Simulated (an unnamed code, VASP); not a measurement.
**Cross-check of CuI between VASP and the unnamed code**

Aim: how closely do two programs agree when they are given the same cell, functional and k mesh? The cell is taken from a series of runs on this material, whose earlier steps may have relaxed or scaled it; both programs get it as it stands.

Main program and level: unnamed code; plane waves, with VASP 6.6.1 beside it; zone-centre phonons at LDA, single point at LDA and single point at r2SCAN.

### 1. Starting point

The structure is trigonal, space group P-3m1 (No. 164). Conventional cell: a = 4.007 Å, b = 4.007 Å, c = 7.015 Å, α = 90.00°, β = 90.00°, γ = 120.00°. Nearest to Cu lie 4 I at 2.54 to 2.61 Å and 3 Cu at 2.66 Å. I has 4 Cu at 2.54 to 2.61 Å nearest. Farther neighbours and most contacts between anions are not listed.

As a file:

```cif
data_structure
_symmetry_space_group_name_H-M 'P-3m1'
_symmetry_Int_Tables_number 164
_cell_length_a 4.0071
_cell_length_b 4.0071
_cell_length_c 7.0147
_cell_angle_alpha 90.000
_cell_angle_beta 90.000
_cell_angle_gamma 120.000
_cell_volume 97.55
loop_
_atom_site_label
_atom_site_type_symbol
_atom_site_symmetry_multiplicity
_atom_site_Wyckoff_symbol
_atom_site_fract_x
_atom_site_fract_y
_atom_site_fract_z
_atom_site_occupancy
Cu1 Cu 2 d 0.66667 0.33333 0.59418 1
I1 I 2 d 0.33333 0.66667 0.76744 1
```

### 2. VASP: zone-centre phonons, LDA

Second derivatives magnify differences that forces hide, and they need a tight electronic threshold.

Lines of VASP's logs that name or quote its potential files are left out.

INCAR

```
SYSTEM = CuI
PREC = Accurate
ENCUT = 400
EDIFF = 1E-08
NELM = 100
ISMEAR = 0
SIGMA = 0.01
LREAL = .FALSE.
ALGO = Normal
GGA = CA
NBANDS = 24
LORBIT = 11
LWAVE = .FALSE.
LCHARG = .FALSE.
KPAR = 2
ISIF = 2
IBRION = 8
LEPSILON = .TRUE.
```

POSCAR

```
CuI
1.0
    4.0071397345      0.0000000000      0.0000000000
   -2.0035698672      3.4702848066      0.0000000000
    0.0000000000      0.0000000000      7.0147263177
Cu I
2 2
Direct
    0.6666666667      0.3333333333      0.5941847710
    0.3333333333      0.6666666667      0.4058152290
    0.3333333333      0.6666666667      0.7674405086
    0.6666666667      0.3333333333      0.2325594914
```

KPOINTS

```
Automatic mesh
0
Gamma
9 9 4
0 0 0
```

Potentials, in the order of the species: Cu and I (LDA family, release 64).

On the command line:

```sh
$ mpirun -np 2 vasp_std
```

Numbers of over 12 decimals in the logs are rounded to 6 here.

What it wrote:

```text
[banner, memory and clock lines left out]
running    2 mpi-ranks, on    1 nodes
 distrk:  each k-point on    1 cores,    2 groups
 distr:  one band on    1 cores,    1 groups

 POSCAR found type information on POSCAR CuI
 POSCAR found :  2 types and       4 ions
 LDA part: xc-table for (Slater(with rela. corr.)+CA(PZ))
 , standard interpolation
 POSCAR, INCAR and KPOINTS ok, starting setup
 FFT: planning ... GRIDC
 FFT: planning ... GRID_SOFT
 FFT: planning ... GRID
 WAVECAR not read
 entering main loop
       N       E                     dE             d eps       ncg     rms          rms(c)
DAV:   1     0.250600364650E+03    0.25060E+03   -0.13205E+04  2064   0.140E+03
DAV:   2     0.776519251696E+01   -0.24284E+03   -0.23349E+03  2064   0.309E+02
DAV:   3    -0.138824572515E+02   -0.21648E+02   -0.21179E+02  2904   0.114E+02
DAV:   4    -0.148146926865E+02   -0.93224E+00   -0.93094E+00  2656   0.218E+01
DAV:   5    -0.148498779576E+02   -0.35185E-01   -0.35183E-01  3328   0.415E+00    0.110E+01
DAV:   6    -0.145321397752E+02    0.31774E+00   -0.12348E+01  2320   0.851E+01    0.698E+00
DAV:   7    -0.140112410032E+02    0.52090E+00   -0.32098E+00  2496   0.560E+01    0.352E+00
DAV:   8    -0.140278348794E+02   -0.16594E-01   -0.30905E-01  3352   0.677E+00    0.107E+00
DAV:   9    -0.140066920881E+02    0.21143E-01   -0.91725E-02  2952   0.814E+00    0.536E-01
DAV:  10    -0.140075717481E+02   -0.87966E-03   -0.71656E-03  3256   0.120E+00    0.317E-01
DAV:  11    -0.140068111837E+02    0.76056E-03   -0.30430E-03  2704   0.156E+00    0.104E-01
DAV:  12    -0.140068462808E+02   -0.35097E-04   -0.53044E-04  2784   0.128E-01    0.267E-02
DAV:  13    -0.140068471516E+02   -0.87075E-06   -0.14736E-05  2896   0.338E-02    0.294E-02
DAV:  14    -0.140068466003E+02    0.55125E-06   -0.10743E-05  3120   0.632E-02    0.237E-02
DAV:  15    -0.140068455028E+02    0.10975E-05   -0.19294E-06  3168   0.384E-02    0.565E-03
DAV:  16    -0.140068454935E+02    0.92432E-08   -0.39773E-07  3288   0.515E-03    0.464E-03
DAV:  17    -0.140068454545E+02    0.39042E-07   -0.26316E-07  3000   0.111E-02    0.306E-03
DAV:  18    -0.140068454515E+02    0.29827E-08   -0.23515E-08  1560   0.169E-03
   1 F= -.14006845E+02 E0= -.14006845E+02  d E =-.850671E-42
 Linear response reoptimize wavefunctions to high precision
DAV:   1    -0.140068454524E+02   -0.90995E-09   -0.98163E-09  2384   0.910E-04
DAV:   2    -0.140068454525E+02   -0.62755E-10   -0.69214E-10  1280   0.236E-04
 Linear response G [H, r] |phi>, progress :
  Direction:   1
       N       E                     dE             d eps       ncg     rms
RMM:   1    -0.128705209282E+03   -0.12871E+03    0.12765E+02  2827   0.277E+02
RMM:   2    -0.117038078635E+03    0.11667E+02   -0.17152E+01  2699   0.726E+01
RMM:   3    -0.122494710971E+03   -0.54566E+01   -0.25041E+01  3403   0.291E+01
RMM:   4    -0.122996207715E+03   -0.50150E+00   -0.20038E+00  3697   0.774E+00
RMM:   5    -0.123025733494E+03   -0.29526E-01   -0.95513E-02  3560   0.215E+00
RMM:   6    -0.123027662396E+03   -0.19289E-02   -0.11843E-02  3664   0.710E-01
RMM:   7    -0.123028049671E+03   -0.38727E-03   -0.19555E-03  3737   0.249E-01
RMM:   8    -0.123028090092E+03   -0.40421E-04   -0.20756E-04  3664   0.745E-02
RMM:   9    -0.123028093674E+03   -0.35815E-05   -0.23734E-05  3639   0.220E-02
RMM:  10    -0.123028094887E+03   -0.12130E-05   -0.16480E-05  3696   0.813E-03
RMM:  11    -0.123028095193E+03   -0.30600E-06   -0.16783E-05  3695   0.297E-03
RMM:  12    -0.123028094326E+03    0.86698E-06   -0.77673E-06  3448   0.140E-03
RMM:  13    -0.123028095087E+03   -0.76165E-06   -0.15334E-05  3026   0.807E-04
RMM:  14    -0.123028094400E+03    0.68743E-06   -0.84436E-06  2500   0.636E-04
RMM:  15    -0.123028094904E+03   -0.50368E-06   -0.13480E-05  2129   0.567E-04
RMM:  16    -0.123028094667E+03    0.23626E-06   -0.11101E-05  1874   0.557E-04
RMM:  17    -0.123028094952E+03   -0.28519E-06   -0.13907E-05  1741   0.557E-04
RMM:  18    -0.123028094700E+03    0.25242E-06   -0.11551E-05  1759   0.548E-04
 Linear response G [H, r] |phi>, progress :
  Direction:   2
       N       E                     dE             d eps       ncg     rms
RMM:   1    -0.129651727916E+03   -0.12965E+03    0.11528E+02  2800   0.281E+02
RMM:   2    -0.118867462396E+03    0.10784E+02   -0.15404E+01  2729   0.746E+01
RMM:   3    -0.124565301647E+03   -0.56978E+01   -0.24248E+01  3405   0.294E+01
RMM:   4    -0.125048209988E+03   -0.48291E+00   -0.18526E+00  3650   0.763E+00
RMM:   5    -0.125081642793E+03   -0.33433E-01   -0.10407E-01  3590   0.221E+00
RMM:   6    -0.125083845422E+03   -0.22026E-02   -0.11060E-02  3634   0.697E-01
RMM:   7    -0.125084226166E+03   -0.38074E-03   -0.18057E-03  3739   0.243E-01
RMM:   8    -0.125084267672E+03   -0.41506E-04   -0.16907E-04  3691   0.746E-02
RMM:   9    -0.125084272533E+03   -0.48610E-05   -0.13727E-05  3625   0.227E-02
RMM:  10    -0.125084273224E+03   -0.69055E-06   -0.31411E-07  3728   0.838E-03
[...]
RMM:   3    -0.145752524811E+01    0.20677E+00   -0.14743E-01  2694   0.450E+00    0.171E+00
RMM:   4    -0.140029495741E+01    0.57230E-01   -0.13690E-01  2873   0.517E+00    0.647E-01
RMM:   5    -0.143698720788E+01   -0.36692E-01   -0.14444E-01  2998   0.241E+00    0.600E-01
[...]
dielectric tensor                  component  3 :    -0.263    -0.359     6.086
 Linear response DOF=           4
 Linear response progress:
  Degree of freedom:   1/  4
       N       E                     dE             d eps       ncg     rms          rms(c)
RMM:   1    -0.245990300438E+00   -0.24599E+00   -0.12101E-01 11405   0.447E+00
RMM:   2    -0.246166685374E+00   -0.17638E-03   -0.81206E-03  9740   0.112E+00    0.105E-01
RMM:   3    -0.246561368608E+00   -0.39468E-03   -0.16208E-03 11758   0.289E-01    0.531E-02
RMM:   4    -0.246758167532E+00   -0.19680E-03   -0.88777E-05 12411   0.616E-02    0.201E-02
RMM:   5    -0.246884909445E+00   -0.12674E-03   -0.22534E-05 12986   0.328E-02    0.535E-03
RMM:   6    -0.246884014037E+00    0.89541E-06   -0.18055E-06 13160   0.824E-03    0.387E-03
RMM:   7    -0.246881834172E+00    0.21799E-05   -0.19839E-07 13098   0.354E-03    0.675E-04
RMM:   8    -0.246885953331E+00   -0.41192E-05   -0.71910E-08 13293   0.170E-03    0.489E-04
RMM:   9    -0.246885486442E+00    0.46689E-06   -0.40615E-09 11808   0.741E-04    0.367E-04
RMM:  10    -0.246884541345E+00    0.94510E-06   -0.35994E-09 13625   0.289E-04    0.638E-05
RMM:  11    -0.246884597603E+00   -0.56257E-07   -0.14918E-09 12406   0.134E-04    0.542E-05
RMM:  12    -0.246884603992E+00   -0.63893E-08    0.28237E-10 13020   0.667E-05    0.269E-05
 first order change of Fermi-energy   0.54403E-05
 force on displaced ion       1 direction 1 :  -2.354  -0.000  -0.000
 Born effective charge ion    1 direction 1 :   0.965   0.000   0.000
 Linear response progress:
  Degree of freedom:   2/  4
       N       E                     dE             d eps       ncg     rms          rms(c)
RMM:   1    -0.251589449738E+00   -0.25159E+00   -0.12951E-01  3093   0.450E+00
RMM:   2    -0.250222547530E+00    0.13669E-02   -0.68091E-03  2567   0.108E+00    0.183E-01
RMM:   3    -0.250632330192E+00   -0.40978E-03   -0.17907E-03  3068   0.335E-01    0.564E-02
RMM:   4    -0.250758535327E+00   -0.12621E-03   -0.15804E-04  2621   0.172E-01    0.304E-02
RMM:   5    -0.250843638325E+00   -0.85103E-04   -0.11939E-04  2729   0.104E-01    0.147E-02
RMM:   6    -0.250932391398E+00   -0.88753E-04   -0.52422E-05  3462   0.471E-02    0.995E-03
RMM:   7    -0.250925762112E+00    0.66293E-05   -0.26995E-06  3227   0.150E-02    0.786E-03
RMM:   8    -0.250925886297E+00   -0.12418E-06    0.13545E-06  3097   0.783E-03    0.489E-03
RMM:   9    -0.250929591980E+00   -0.37057E-05   -0.12701E-06  3044   0.489E-03    0.265E-03
RMM:  10    -0.250933309063E+00   -0.37171E-05   -0.40326E-07  3547   0.224E-03    0.186E-03
RMM:  11    -0.250930537098E+00    0.27720E-05   -0.14322E-07  3113   0.110E-03    0.325E-04
RMM:  12    -0.250930612733E+00   -0.75635E-07    0.13610E-07  3541   0.510E-04    0.289E-04
RMM:  13    -0.250930608410E+00    0.43235E-08   -0.35247E-08  3516   0.149E-04    0.239E-04
 first order change of Fermi-energy  -0.84467E-02
 force on displaced ion       1 direction 3 :   0.000   0.000  -4.780
 Born effective charge ion    1 direction 3 :  -0.000   0.000   0.705
 Linear response progress:
  Degree of freedom:   3/  4
       N       E                     dE             d eps       ncg     rms          rms(c)
RMM:   1    -0.782829570993E-01   -0.78283E-01    0.57202E-02 18276   0.178E+00
RMM:   2    -0.765609730580E-01    0.17220E-02   -0.60119E-03 10849   0.849E-01    0.120E-01
RMM:   3    -0.771084571214E-01   -0.54748E-03   -0.23729E-03 13251   0.282E-01    0.467E-02
RMM:   4    -0.771560938442E-01   -0.47637E-04   -0.15753E-04 13102   0.763E-02    0.455E-02
RMM:   5    -0.771857751501E-01   -0.29681E-04   -0.25378E-05 13660   0.319E-02    0.697E-03
RMM:   6    -0.771836225140E-01    0.21526E-05   -0.21148E-06 13578   0.871E-03    0.266E-03
RMM:   7    -0.771815654087E-01    0.20571E-05   -0.19969E-07 13233   0.341E-03    0.889E-04
RMM:   8    -0.771809613619E-01    0.60405E-06   -0.38256E-08 11737   0.200E-03    0.538E-04
RMM:   9    -0.771807690622E-01    0.19230E-06   -0.20211E-08 13880   0.901E-04    0.267E-04
RMM:  10    -0.771811618339E-01   -0.39277E-06   -0.33680E-09 12918   0.321E-04    0.695E-05
RMM:  11    -0.771811896751E-01   -0.27841E-07   -0.37599E-10 13054   0.163E-04    0.210E-05
RMM:  12    -0.771811516548E-01    0.38020E-07   -0.86194E-10 12752   0.807E-05    0.194E-05
RMM:  13    -0.771811852698E-01   -0.33615E-07    0.48716E-10 13623   0.367E-05    0.715E-06
RMM:  14    -0.771811945951E-01   -0.93253E-08   -0.60062E-10 13709   0.161E-05    0.118E-06
 first order change of Fermi-energy  -0.36389E-04
 force on displaced ion       3 direction 1 :  -2.175   0.000  -0.000
 Born effective charge ion    3 direction 1 :  -0.972  -0.000  -0.000
 Linear response progress:
  Degree of freedom:   4/  4
       N       E                     dE             d eps       ncg     rms          rms(c)
RMM:   1    -0.102191365017E+00   -0.10219E+00    0.85320E-02  3735   0.236E+00
RMM:   2    -0.100924411432E+00    0.12670E-02   -0.11399E-02  3010   0.951E-01    0.142E-01
RMM:   3    -0.101559982311E+00   -0.63557E-03   -0.32011E-03  3471   0.347E-01    0.899E-02
RMM:   4    -0.101586095255E+00   -0.26113E-04   -0.24370E-04  3126   0.104E-01    0.886E-02
RMM:   5    -0.101604130631E+00   -0.18035E-04   -0.41169E-05  3025   0.795E-02    0.633E-02
RMM:   6    -0.101598402909E+00    0.57277E-05   -0.26128E-05  2976   0.511E-02    0.106E-02
RMM:   7    -0.101589720810E+00    0.86821E-05   -0.12585E-05  3607   0.184E-02    0.102E-02
RMM:   8    -0.101585764983E+00    0.39558E-05    0.10083E-07  3517   0.539E-03    0.749E-03
RMM:   9    -0.101574557250E+00    0.11208E-04    0.15377E-07  2850   0.651E-03    0.282E-03
RMM:  10    -0.101572397646E+00    0.21596E-05   -0.23701E-07  2843   0.482E-03    0.861E-04
RMM:  11    -0.101572001505E+00    0.39614E-06    0.38373E-08  3499   0.194E-03    0.743E-04
RMM:  12    -0.101571370516E+00    0.63099E-06    0.75822E-08  3493   0.585E-04    0.119E-03
RMM:  13    -0.101572981381E+00   -0.16109E-05   -0.98114E-08  3039   0.643E-04    0.414E-04
RMM:  14    -0.101573024254E+00   -0.42873E-07    0.19750E-09  3443   0.266E-04    0.304E-04
RMM:  15    -0.101573039104E+00   -0.14850E-07   -0.39877E-09  3582   0.782E-05    0.314E-04
RMM:  16    -0.101573045812E+00   -0.67083E-08    0.76316E-09  3666   0.263E-05    0.332E-04
 first order change of Fermi-energy  -0.29064E+00
 force on displaced ion       3 direction 3 :   0.000   0.000  -7.359
 Born effective charge ion    3 direction 3 :   0.000   0.000  -0.712
 Born effective charges drift removed
 Linear response finished
```

(Continued in part 2 of 4.)

[Lines on the potential files, build, host, timing and source positions are cut from VASP's logs without a mark.]

[Logs are printed without paths, hosts, clocks, repeated set-up lines and the standing remarks that a program may print on its own settings, such as how far it seeks lower states.]

[Hosts, paths, dates, database ids (printed as entryN), source tags and the programs' standing remarks are cut or masked in the printed files.]
